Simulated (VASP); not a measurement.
# A slab model of a single sheet of MoS2

How does a single sheet of MoS2 behave as a surface?

Program: VASP 6.6.1. Level of theory: PBE with D3(BJ), no spin polarisation; plane waves and PAW (S, Mo). Results are calculated unless marked as measured.

Report form: the programs' logs are mostly left out.

## 1. Set-up

The cell holds 3 atoms: 2 S and 1 Mo. Its edges and angles: a = 3.169 Å, b = 3.169 Å, c = 18.130 Å, α = 90.0°, β = 90.0°, γ = 120.0°. It derives from MoS2. 1 sheet cut from a layered arrangement of the crystal. Vacuum lies along c.

## 2. Surface relaxation

All atoms relax at the fixed cell.

Input file INCAR:

```
SYSTEM = MoS2
PREC = Normal
ENCUT = 300
EDIFF = 1E-05
NELM = 120
ISMEAR = 0
SIGMA = 0.05
LREAL = .FALSE.
ALGO = Fast
GGA = PE
IVDW = 12
NBANDS = 15
LASPH = .TRUE.
LORBIT = 11
LWAVE = .FALSE.
LCHARG = .FALSE.
KPAR = 2
IBRION = 2
NSW = 40
ISIF = 2
EDIFFG = -0.03
POTIM = 0.4
MAXMIX = 40
IDIPOL = 3
LDIPOL = .TRUE.
DIPOL = 0.5 0.5 0.5
```

Input file POSCAR:

```
MoS2
1.0
    3.1690000000      0.0000000000      0.0000000000
   -1.5845000000      2.7444345050      0.0000000000
    0.0000000000      0.0000000000     18.1302960000
S Mo
2 1
Direct
    0.6666666670      0.3333333330      0.5863277690
    0.6666666670      0.3333333330      0.4136722310
    0.3333333330      0.6666666670      0.5000000000
```

Input file KPOINTS:

```
Automatic mesh
0
Gamma
9 9 1
0 0 0
```

PAW data sets: S and Mo (PBE family, release 64).

On the command line:

```sh
$ mpirun -np 2 vasp_std
```

The job ended after 5.8 s (2 MPI ranks of AMD EPYC 9R45, shared host; peak memory 0.26 GiB; 10 s of CPU time).

This run has no spin polarisation, although Mo can carry a moment. The gap is read on the k-mesh alone, so it is an upper bound where the band edges lie off the mesh. The data set Mo keeps the semicore shell frozen, which is cheaper and a little less accurate. The run keeps the 12 symmetry operations of its start, so it cannot find a distortion of lower symmetry.

Hardly anything moved in the relaxation; the energy changed by under 0.2 meV an atom.

Numbers from this step:

* electronic cycles: 23
* electrons: 18
* free energy (TOTEN): -22.74 eV
* Fermi energy: -1.930 eV
* metallic: no
* dipole moment: 0, 0, 0 e·Å
* gap on the k-mesh: 1.719 eV
* least direct gap on the k-mesh: 1.719 eV

The run ended after 2 ionic steps, 0.000 eV below its first step, once the forces on the free atoms met EDIFFG = -0.03.

## 3. Potential and states of the slab

A static run writes the electrostatic potential without exchange and correlation (LVHAR), which is flat in the vacuum and gives the level to count from. The dipole correction cancels the field that unlike faces would set up across the vacuum.

Input file INCAR:

```
SYSTEM = MoS2
PREC = Normal
ENCUT = 300
EDIFF = 1E-06
NELM = 120
ISMEAR = 0
SIGMA = 0.05
LREAL = .FALSE.
ALGO = Fast
GGA = PE
IVDW = 12
NBANDS = 22
LASPH = .TRUE.
LORBIT = 11
LWAVE = .FALSE.
LCHARG = .TRUE.
IDIPOL = 3
LDIPOL = .TRUE.
DIPOL = 0.5 0.5 0.5
LVHAR = .TRUE.
LVACPOTAV = .TRUE.
LELF = .TRUE.
NEDOS = 1500
```

Input file POSCAR:

```
MoS2
1.0
    3.1690000000      0.0000000000      0.0000000000
   -1.5845000000      2.7444345050      0.0000000000
    0.0000000000      0.0000000000     18.1302960000
S Mo
2 1
Direct
    0.6666666670      0.3333333330      0.5862465663
    0.6666666670      0.3333333330      0.4137534337
    0.3333333330      0.6666666670      0.5000000000
```

KPOINTS is that of step 2.

Input file KPOINTS_OPT:

```
Line mode
14
Line-mode
Reciprocal
  0.00000000   0.00000000   0.00000000 GAMMA
  0.50000000   0.00000000   0.00000000 M

  0.50000000   0.00000000   0.00000000 M
  0.33333333   0.33333333   0.00000000 K

  0.33333333   0.33333333   0.00000000 K
  0.00000000   0.00000000   0.00000000 GAMMA
```

On the command line:

```sh
$ mpirun -np 2 vasp_std
```

Elapsed: 12 s, on 2 MPI ranks; peak memory 0.26 GiB.

This step gave:

```yaml
electronic_cycles: 22
fermi_energy: -1.959 eV
least_gap_on_mesh_and_path: 1.719 eV
least_direct_gap_on_mesh_and_path: 1.719 eV
vacuum_levels: 3.752, 3.752 eV
ionisation_potentials_of_the_upper_and_lower_face: 5.919, 5.919 eV
electron_affinities_of_the_upper_and_lower_face: 4.200, 4.200 eV
```

Electronic bands along the path, in eV, zero at the valence-band top; v1 is the highest filled band, c1 the lowest empty one:

```
          point     v4     v3     v2     v1    c1    c2    c3    c4
              Γ  -1.78  -1.46  -1.46  -0.05  2.83  2.83  3.05  3.05
0.46 of the way  -2.36  -1.85  -1.25  -0.64  2.17  2.45  2.84  3.73
              M  -3.15  -1.89  -0.91  -0.64  2.25  2.77  3.96  4.32
0.46 of the way  -3.16  -2.20  -1.89  -0.32  2.19  3.01  3.57  4.41
              K  -3.57  -2.90  -2.18   0.00  1.72  3.04  3.56  4.94
0.46 of the way  -3.27  -2.02  -1.11  -0.80  1.95  2.52  2.78  4.30
              Γ  -1.78  -1.46  -1.46  -0.05  2.83  2.83  3.05  3.05
```

Of the projections kept (S, Mo), the largest for each band there; the rest of the weight can lie on other orbitals:

```
point       v4       v3       v2       v1       c1       c2       c3       c4
    Γ   S 0.90  Mo 0.65  Mo 0.65  Mo 0.81   S 0.52   S 0.52   S 0.60   S 0.60
    M  Mo 0.60   S 0.70   S 0.78  Mo 0.73  Mo 0.96  Mo 0.91  Mo 0.64  Mo 0.60
    K   S 0.59   S 0.80   S 0.60  Mo 0.85  Mo 0.92  Mo 0.78  Mo 0.80  Mo 0.70
    Γ   S 0.90  Mo 0.65  Mo 0.65  Mo 0.81   S 0.52   S 0.52   S 0.60   S 0.60
```

The density of states has structure finer than the step of the table below, so its rows give means over 1 eV, whole bins alone (the curve runs from -12.0 to 9.63 eV). Peaks (eV: height): total -3.8: 8.68, -1.8: 9.00, 8.2: 8.54, 9.2: 8.08; S s -3.8: 0.379, 2.9: 0.162, 8.2: 0.220, 8.6: 0.237; S p -5.1: 2.34, -3.8: 2.83, -3.1: 2.52, -1.8: 3.53; Mo s -3.8: 0.535, 7.2: 0.431, 8.6: 0.441, 8.9: 0.574; Mo p -3.8: 0.322, -1.8: 0.491, 8.6: 0.503, 8.9: 0.277.

Means over bins of 0.077 eV. Table of density of states by energy, zero at the valence-band top; means over each step; values in states/eV/cell:

```
energy (eV)  total      S s     S p     Mo s     Mo p    Mo d
         -7      0        0       0        0        0       0
         -6  0.356  0.00480   0.111   0.0401  0.00821  0.0510
         -5   2.68   0.0288   0.849    0.105   0.0755   0.678
         -4   2.27   0.0934   0.732    0.116   0.0871   0.506
         -3   2.55   0.0192   0.889   0.0190   0.0764   0.838
         -2   2.89   0.0342    1.12   0.0126    0.114   0.815
         -1   2.40   0.0210   0.796   0.0105    0.112   0.826
          0  0.795  0.00371   0.127  0.00705   0.0117   0.486
          1      0        0       0        0        0       0
          2   2.38   0.0139   0.372   0.0167   0.0243    1.49
          3   3.32   0.0567   0.609   0.0171   0.0323    1.87
          4   1.83   0.0347   0.486        0  0.00557   0.854
          5  0.466   0.0219  0.0928   6.5e-4   5.3e-4   0.242
          6   1.04   0.0112  0.0307   0.0593   0.0138  0.0321
          7   2.15   0.0320  0.0765    0.123   0.0719  0.0930
          8   2.32   0.0473  0.0872    0.104   0.0670  0.0614
          9   3.37   0.0656   0.176    0.132    0.129   0.144
```

Zero at the Fermi level. Table of planar average of the electrostatic potential by height:

```
height (Å)  planar average of the electrostatic potential (eV)
       0.0                                                5.71
       0.5                                                5.71
       1.0                                                5.71
       1.5                                                5.71
       2.0                                                5.71
       2.5                                                5.71
       3.0                                                5.71
       3.5                                                5.71
       4.0                                                5.71
       4.5                                                5.71
       5.0                                                5.69
       5.5                                                5.62
       6.0                                                5.26
       6.5                                                3.51
       7.0                                               -5.28
       7.5                                               -14.3
       8.0                                               -8.43
       8.5                                               -5.91
       9.0                                               -8.40
       9.5                                               -6.75
      10.0                                               -6.39
      10.5                                               -13.9
      11.0                                               -8.78
      11.5                                                2.46
      12.0                                                5.03
      12.5                                                5.57
      13.0                                                5.68
      13.5                                                5.71
      14.0                                                5.71
      14.5                                                5.71
      15.0                                                5.71
      15.5                                                5.71
      16.0                                                5.71
      16.5                                                5.71
      17.0                                                5.71
      17.5                                                5.71
      18.0                                                5.71
```

Density of states in the PAW spheres, an atom over height of the layer and energy from the Fermi level.

Ten even steps from '0' (0.00 states/eV) to '9' (1.42 states/eV), each cell a mean:
```
000
000
060
191
363
222
686
252
141
484
373
464
353
121
252
373
121
000
000
000
000
000
```
Columns: height of the layer (Å) from 7.5 to 10.6; rows upwards: energy from the Fermi level (eV) from -7.9 to 0.5.

Valence density in the ca plane at fractional y = 0.333, with atoms of S within 0.2 Å of it. It is the smooth field of the valence electrons, not physical close to the nuclei.

Values in units of 1e-1 e/Å³, 5 rows by 16 columns, each cell a mean:
```
0.0 0.0 0.0 0.0 0.0 1.3 8.3 5.7 4.5 9.0 2.2 0.1 0.0 0.0 0.0 0.0
0.0 0.0 0.0 0.0 0.0 2.3 7.2 6.9 5.6 7.1 4.0 0.1 0.0 0.0 0.0 0.0
0.0 0.0 0.0 0.0 0.0 1.3 8.3 5.8 4.6 8.9 2.3 0.1 0.0 0.0 0.0 0.0
0.0 0.0 0.0 0.0 0.0 0.3 2.3 3.3 3.4 2.7 0.5 0.0 0.0 0.0 0.0 0.0
0.0 0.0 0.0 0.0 0.0 0.3 2.2 3.2 3.4 2.5 0.5 0.0 0.0 0.0 0.0 0.0
```
Columns run along c (18.1 Å), rows up along a (3.2 Å). Atoms in or near the plane, at fractional coordinates: S at (0.59, 0.67), S at (0.41, 0.67).

Electrostatic potential energy in the ca plane at fractional y = 0.333, with atoms of S within 0.2 Å of it. With pseudopotentials it is smooth inside the atoms' cores, unlike the true potential.

Ten even steps from '0' (-66 eV) to '9' (4 eV), each cell a mean:
```
99999999999999999757888886589999999999999999
99999999999999997101799840049999999999999999
99999999999999996000699830028999999999999999
99999999999999997202799850059999999999999999
99999999999999999767888887689999999999999999
99999999999999999999877889999999999999999999
99999999999999999999877889999999999999999999
99999999999999999999887889999999999999999999
```
Columns run along c (18.1 Å; values clipped at the 3rd and 97th percentile), rows up along a (3.2 Å). Atoms in or near the plane, at fractional coordinates: S at (0.59, 0.67), S at (0.41, 0.67).

ELF in the ca plane at fractional y = 0.333, with atoms of S within 0.2 Å of it. It is the smooth field of the valence electrons, not physical close to the nuclei.

Ten even steps from '0' (0.00) to '9' (0.94), each cell a mean:
```
00000000000013578888632478898642000000000000
00000000000003799867742576799863000000000000
00000000000013899845742574599863000000000000
00000000000023799977732587799862000000000000
00000000000003468888622478887522000000000000
00000000000000013454211234432100000000000000
00000000000010000122111112210000000000000000
00000000000001124565322246553100000000000000
```
Columns run along c (18.1 Å), rows up along a (3.2 Å). Atoms in or near the plane, at fractional coordinates: S at (0.59, 0.67), S at (0.41, 0.67).

The map of layer states is cut here 0.5 eV above the Fermi level, so it leaves out the states above that.

The vacuum level lies 5.92 eV above the highest filled level at the upper face; both faces agree, as the slab has next to no dipole.

The program found no field-free point at its default tolerance, but its printed level agrees with the flat part of the planar average.

## 4. Derived quantities

This step: slab, PBE + D3(BJ); plane waves and PAW (VASP 6.6.1).

Derived from the runs above.

Numbers from this step:

```yaml
ionisation_potential_at_the_upper_face: 5.919 eV
```

## 5. What came out

- ionisation potential of the clean slab: 5.92 eV

The ionisation potential is 5.92 eV at both faces. The atoms hardly moved within the symmetry of the start. Semilocal band edges put the ionisation potential too low and the gap too small. The cell in the plane was kept as given and was not relaxed here. The slab has a gap, so the level below the vacuum is counted from the highest filled level.

[Lines on the potential files, build, host, timing and source positions are cut from VASP's logs without a mark.]

[Logs are printed without paths, hosts, clocks, repeated set-up lines and the standing remarks that a program may print on its own settings, such as how far it seeks lower states.]

[Hosts, paths, dates, database ids (printed as entryN), source tags and the programs' standing remarks are cut or masked in the printed files.]

[Runs that stopped without an error message from VASP are left out.]

[In band tables of VASP the shares of atoms and orbitals are scaled to a sum of 1 inside the atoms' spheres.]
